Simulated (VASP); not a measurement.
# Si (I4/mmm) in VASP: notebook

Si is run at these levels: PBEsol; tasks: single point.

All numbers are computed with VASP 6.6.1; they aren't measurements. Logs are shortened: lines on timing, memory, paths and dates and some standing lists are left out, and cuts for length are marked.

## (1) The cell of the first run

It takes space group I4/mmm (No. 139, tetragonal). Conventional cell: a = 3.254 Å, b = 3.254 Å, c = 2.561 Å, α = 90.00°, β = 90.00°, γ = 90.00°. Si (site symmetry 4/mmm) has 14 Si at 2.56 to 3.25 Å within 3.4 Å.

## (2) Single point, PBEsol (strain +0.000 along x and y, -0.030 along z)

INCAR reads:

```
SYSTEM = Si
ALGO = Normal
EDIFF = 1E-7
ENCUT = 520
GGA = PS
ISIF = 2
ISMEAR = 0
LASPH = .TRUE.
LCHARG = .TRUE.
LELF = .TRUE.
LREAL = .FALSE.
LVHAR = .TRUE.
LWAVE = .FALSE.
NBANDS = 8
NELM = 100
PREC = Accurate
SIGMA = 0.15
```

KPOINTS reads:

```
k-points
0
G
  22 22 22
  0 0 0
```

POSCAR reads:

```
Si
1.0
   -1.6269149300      1.6269149300      1.2807199545
    1.6269149300     -1.6269149300      1.2807199545
    1.6269149300      1.6269149300     -1.2807199545
Si
1
Direct
    0.0000000000      0.0000000000      0.0000000000
```

Potentials or basis: VASP PAW PBE potentials, release 64 (Si).

Run with:

```bash
> cat potpaw_PBE.64/Si/POTCAR > POTCAR
> mpirun -np 1 vasp_std > vasp.out
```

OUTCAR:

```text
SYSTEM = Si
   EDIFF = 1E-7
   ENCUT = 520
   GGA = PS
   ISIF = 2
   ISMEAR = 0
   LASPH = .TRUE.
   LREAL = .FALSE.
   NELM = 100
   PREC = Accurate

 ion  position               nearest neighbor table
   1  0.000  0.000  0.000-

  LATTYP: Found a body centered tetragonal cell.
 ALAT       =     3.2538298600
 C/A-ratio  =     0.7872076965

  Lattice vectors:

 A1 = (  -1.6269149300,   1.6269149300,   1.2807199545)
 A2 = (   1.6269149300,  -1.6269149300,   1.2807199545)
 A3 = (   1.6269149300,   1.6269149300,  -1.2807199545)

Analysis of symmetry for initial positions (statically):
=====================================================================
 Subroutine PRICEL returns:
 Original cell was already a primitive cell.

 Routine SETGRP: Setting up the symmetry group for a
 body centered tetragonal supercell.

 Subroutine GETGRP returns: Found 16 space group operations
 (whereof 16 operations were pure point group operations)
 out of a pool of 16 trial point group operations.

The static configuration has the point symmetry D_4h.

Analysis of symmetry for dynamics (positions and initial velocities):
=====================================================================
 Subroutine PRICEL returns:
 Original cell was already a primitive cell.

 Routine SETGRP: Setting up the symmetry group for a
 body centered tetragonal supercell.

 Subroutine GETGRP returns: Found 16 space group operations
 (whereof 16 operations were pure point group operations)
 out of a pool of 16 trial point group operations.

The dynamic configuration has the point symmetry D_4h.

 Subroutine INISYM returns: Found 16 space group operations
 (whereof 16 operations are pure point group operations),
 and found     1 'primitive' translations

----------------------------------------------------------------------------------------

                                     Primitive cell

  volume of cell :      13.5595

  direct lattice vectors                    reciprocal lattice vectors
    -1.626914930  1.626914930  1.280719955     0.000000000  0.307330144  0.390405411
     1.626914930 -1.626914930  1.280719955     0.307330144  0.000000000  0.390405411
     1.626914930  1.626914930 -1.280719955     0.307330144  0.307330144  0.000000000

  length of vectors
     2.633239066  2.633239066  2.633239066     0.496858332  0.496858332  0.434630458

[... 77 lines left out ...]
   NELM   =    100;   NELMIN=  2; NELMDL= -5     # of ELM steps
   EDIFF  = 0.1E-06   stopping-criterion for ELM
   LREAL  =      F    real-space projection
   EDIFFG = 0.1E-05   stopping-criterion for IOM
   NSW    =      0    number of steps for IOM
   IBRION =     -1    ionic relax: 0-MD 1-quasi-New 2-CG
   NFREE  =      0    steps in history (QN), initial steepest desc. (CG)
   ISIF   =      2    stress and relaxation
   ISYM   =      2    0-nonsym 1-usesym 2-fastsym
   POTIM  = 0.5000    time-step for ionic-motion
   TEBEG  =    0.0;   TEEND  =   0.0 temperature during run
   PSTRESS=    0.0 pullay stress
   NELECT =       4.0000    total number of electrons
   NUPDOWN=      -1.0000    fix difference up-down
   EMIN   =  10.00;   EMAX   =-10.00  energy-range for DOS
   EFERMI =   0.00;   METHOD = LEGACY
   ISMEAR =     0;   SIGMA  =   0.15  broadening in eV -4-tet -1-fermi 0-gaus
   EFERMI_NEDOS =   21; number of points for ismear=-14 and -15
   IALGO  =     38    algorithm
   IMIX   =      4    mixing-type and parameters
     AMIX     =   0.40;   BMIX     =  1.00
     AMIX_MAG =   1.60;   BMIX_MAG =  1.00
  volume/ion in A,a.u.               =      13.56        91.50
  Fermi-wavevector in a.u.,A,eV,Ry     =   1.089800  2.059424 16.159156  1.187664
  Thomas-Fermi vector in A             =   2.226011
   LORBIT       =      0    0 simple, 1 ext, 2 COOP (PROOUT), +10 PAW based schemes
   GGA     = PS    functional components
   LHFCALC =     F    Hartree Fock is set to
   AEXX    =    0.0000 exact exchange contribution
   IVDW    =     0    specifies the selected vdW correction
   LEPSILON=     F    determine dielectric tensor
   LRPA    =     F    only Hartree local field effects (RPA)
 non-spin polarized calculation
 Gauss-broadening in eV      SIGMA  =   0.15
  energy-cutoff  :      520.00
  volume of cell :       13.56
 maximum number of plane-waves:       380
   NGX =  9   NGY =  9   NGZ =  9

 number of electron       4.0000000 magnetization

 Free energy of the ion-electron system (eV)
  ---------------------------------------------------
  ext. energy  EPLUGINS =         0.00000000
  ---------------------------------------------------
  free energy    TOTEN  =        -5.38508166 eV

  energy without entropy =       -5.38061410  energy(sigma->0) =       -5.38284788

 E-fermi :  10.9530     XC(G=0): -11.4946

 val. band max:       10.9348735721   @ k =  -0.2273  -0.2727   0.0455
 cond. band min:      10.9542729327   @ k =   0.3636   0.1818   0.0000
 fundamental gap:      0.0193993606
 Fermi energy:        10.9529574118

 k-point     1 :       0.0000    0.0000    0.0000
  band No.  band energies     occupation
      1      -4.1005      2.00000
      2      20.1919      0.00000
      3      20.9947      0.00000
      4      20.9947      0.00000
      5      23.5768      0.00000
      6      25.8412      0.00000
      7      26.9435      0.00000
      8      26.9435      0.00000
[... 243 lines left out ...]
 k-point    24 :      -0.4545    0.0455   -0.0000
  band No.  band energies     occupation
      1       2.3530      2.00000
      2       7.4445      2.00000
      3      14.8573      0.00000
      4      17.0124      0.00000
      5      18.4349      0.00000
      6      21.3540      0.00000
      7      29.9183      0.00000
      8      32.7345      0.00000

 [... further k-points ...]

------------------------ aborting loop because EDIFF is reached ----------------------------------------

  FORCE on cell =-STRESS in cart. coord.  units (eV):
  Direction    XX          YY          ZZ          XY          YZ          ZX
  --------------------------------------------------------------------------------------
  -------------------------------------------------------------------------------------
  Total        0.3248033      0.3248033      0.5283247      0.0000000     -0.0000000      0.0000000
  in kB       38.3784230     38.3784230     62.4263088      0.0000000     -0.0000000      0.0000000
  external PRESSURE =      46.3943849 kB  Pullay stress =       0.0000000 kB

 VOLUME and BASIS-vectors are now :
 -----------------------------------------------------------------------------
  energy-cutoff  :      520.00
  volume of cell :       13.56
      direct lattice vectors                 reciprocal lattice vectors
    -1.626914930  1.626914930  1.280719955     0.000000000  0.307330144  0.390405411
     1.626914930 -1.626914930  1.280719955     0.307330144  0.000000000  0.390405411
     1.626914930  1.626914930 -1.280719955     0.307330144  0.307330144  0.000000000

 POSITION                                       TOTAL-FORCE (eV/Angst)
 -----------------------------------------------------------------------------------
      0.00000      0.00000      0.00000         0.000000      0.000000      0.000000
 -----------------------------------------------------------------------------------
    total drift:                                0.000000      0.000000     -0.000000

  FREE ENERGIE OF THE ION-ELECTRON SYSTEM (eV)
  ---------------------------------------------------
  free  energy   TOTEN  =        -5.3850816556 eV

  energy  without entropy=       -5.3806141005  energy(sigma->0) =       -5.38284788
```

OSZICAR:

```text
N       E                     dE             d eps       ncg     rms          rms(c)
DAV:   1    -0.283133895180E+01   -0.28313E+01   -0.18277E+03 14576   0.382E+02
DAV:   2    -0.539790260885E+01   -0.25666E+01   -0.24658E+01 19736   0.310E+01
DAV:   3    -0.541121973407E+01   -0.13317E-01   -0.13306E-01 15376   0.236E+00
DAV:   4    -0.541123168231E+01   -0.11948E-04   -0.11949E-04 21680   0.751E-02
DAV:   5    -0.541123168287E+01   -0.56207E-09   -0.11265E-08 15392   0.487E-04    0.323E+00
DAV:   6    -0.539455487527E+01    0.16677E-01   -0.44268E-03 15712   0.289E-01    0.179E+00
DAV:   7    -0.538512932647E+01    0.94255E-02   -0.86674E-03 15904   0.406E-01    0.141E-01
DAV:   8    -0.538508161649E+01    0.47710E-04   -0.30847E-05 19952   0.417E-02    0.134E-02
DAV:   9    -0.538508165561E+01   -0.39117E-07   -0.26807E-07 16776   0.314E-03
   1 F= -.53850817E+01 E0= -.53828479E+01  d E =-.446756E-02
```

stdout:

```text
POSCAR found type information on POSCAR Si
 POSCAR found :  1 types and       1 ions
 scaLAPACK will be used
 -----------------------------------------------------------------------------
|                                                                             |
|                                                                             |
|     You enforced a specific xc type in the INCAR file but a different       |
|     I HOPE YOU KNOW WHAT YOU ARE DOING!                                     |
|                                                                             |
 -----------------------------------------------------------------------------

 LDA part: xc-table for (Slater+PW92), standard interpolation
 POSCAR, INCAR and KPOINTS ok, starting setup
 FFT: planning ... GRIDC
 FFT: planning ... GRID_SOFT
 FFT: planning ... GRID
 WAVECAR not read
 entering main loop
```

Wall time 36 s (1 thread of Intel Xeon 6975P-C, shared host); peak memory 0.18 GiB.

What came out:

| Item | Value |
| --- | --- |
| Free energy | -5.3851 eV |
| Pressure | 4.6 GPa |
| Band gap on the k mesh | zero (band 2 reaches 20.55 eV, above the bottom of band 3 at 7.32 eV) |

Stress tensor (GPa, compression positive):
```
3.84 0.00 0.00
0.00 3.84 0.00
0.00 0.00 6.24
```

Caveat: the cell differs from its parent crystal (strain +0.000 along x and y, -0.030 along z); the PAW data sets were made with another functional, which shifts forces and pressure a little.

## (3) Single point, PBEsol (strain -0.015 along x and y, +0.000 along z)

INCAR reads:

```
ALGO     = Normal         # electronic algorithm
EDIFF    = 1E-6           # SCF threshold, eV
ENCUT    = 520            # plane-wave cutoff, eV
GGA      = PS             # functional
ISIF     = 2              # what is computed and relaxed
ISMEAR   = 0              # smearing method
LASPH    = T              # aspherical terms in the spheres
LCHARG   = F              # write CHGCAR
LREAL    = F              # projectors in reciprocal space
LWAVE    = F              # write WAVECAR
NBANDS   = 8              # bands
NELM     = 60             # most SCF steps
PREC     = Accurate       # precision mode
SIGMA    = 0.15           # smearing width, eV
```

KPOINTS reads:

```
k-points
0
Gamma
  22 22 22
```

POSCAR reads:

```
Si
1.0
   -1.6025112060      1.6025112060      1.3203298500
    1.6025112060     -1.6025112060      1.3203298500
    1.6025112060      1.6025112060     -1.3203298500
Si
1
Direct
    0.0000000000      0.0000000000      0.0000000000
```

Potentials or basis: VASP PAW PBE potentials, release 64 (Si).

Run with:

```bash
> cat potpaw_PBE.64/Si/POTCAR > POTCAR
> mpirun -np 1 vasp_std > vasp.out
```

It took 29 s on 1 thread of Intel Xeon 6975P-C, shared host; peak memory 0.18 GiB.

The run converged. Its results:

* Free energy: -5.3873 eV
* Pressure: 4.4 GPa
* Band gap on the k mesh: zero (band 2 reaches 20.98 eV, above the bottom of band 3 at 7.07 eV)

Stress tensor (GPa, compression positive):
```
4.85 0.00 0.00
0.00 4.85 0.00
0.00 0.00 3.35
```

Levels at points of the mesh, in eV from the Fermi level:
```csv
k point,band 1,band 2,band 3,band 4,band 5
"(0.00, 0.00, 0.00)",-15.03,9.87,10.68,10.68,13.38
"(0.50, 0.00, 0.00)",-6.68,-6.22,5.01,6.37,6.87
"(0.50, 0.50, 0.00)",-8.54,-7.60,9.05,11.24,11.92
"(0.50, 0.50, 0.50)",-2.34,-2.34,-1.11,1.06,3.89
```

Caveat: the cell differs from its parent crystal (strain -0.015 along x and y, +0.000 along z); the PAW data sets were made with another functional, which shifts forces and pressure a little.

## (4) Single point, PBEsol (strain +0.015 along x and y, -0.030 along z)

INCAR reads:

```
SYSTEM = Si
ALGO = Normal
EDIFF = 1E-6
ENCUT = 520
GGA = PS
ISIF = 2
ISMEAR = 0
LASPH = .TRUE.
LCHARG = .FALSE.
LREAL = .FALSE.
LWAVE = .FALSE.
NBANDS = 8
NELM = 80
PREC = Accurate
SIGMA = 0.15
```

KPOINTS reads:

```
k-points
0
G
  22 22 22
  0 0 0
```

POSCAR reads:

```
Si
1.0
   -1.6513186540      1.6513186540      1.2807199545
    1.6513186540     -1.6513186540      1.2807199545
    1.6513186540      1.6513186540     -1.2807199545
Si
1
Direct
    0.0000000000      0.0000000000      0.0000000000
```

Run with:

```bash
> cat potpaw_PBE.64/Si/POTCAR > POTCAR
> mpirun -np 1 vasp_std > vasp.out
```

Run time: 26 s. Hardware: 1 thread of Intel Xeon 6975P-C, shared host; peak memory 0.19 GiB.

Results (log left out):

```
Free energy            : -5.3906 eV
Pressure               : 1.5 GPa
Band gap on the k mesh : zero (band 2 reaches 19.84 eV, above the bottom of band 3 at 7.05 eV)
```

Stress tensor (GPa, compression positive):
```
0.59 0.00 0.00
0.00 0.59 0.00
0.00 0.00 3.37
```

Levels at points of the mesh, in eV from the Fermi level:
| k point | band 1 | band 2 | band 3 | band 4 | band 5 | band 6 | band 7 |
| --- | --- | --- | --- | --- | --- | --- | --- |
| (0.00, 0.00, 0.00) | -14.78 | 8.99 | 9.54 | 9.54 | 12.24 | 14.63 | 16.06 |
| (0.50, 0.00, 0.00) | -6.39 | -5.80 | 4.74 | 6.10 | 6.26 | 9.20 | 18.33 |
| (0.50, 0.50, 0.00) | -8.87 | -7.55 | 10.05 | 11.96 | 12.10 | 12.54 | 16.61 |
| (0.50, 0.50, 0.50) | -2.76 | -2.76 | -2.16 | 0.92 | 5.43 | 7.69 | 25.61 |

Caveat: the cell differs from its parent crystal (strain +0.015 along x and y, -0.030 along z); the PAW data sets were made with another functional, which shifts forces and pressure a little.

(Continued in part 2 of 2.)
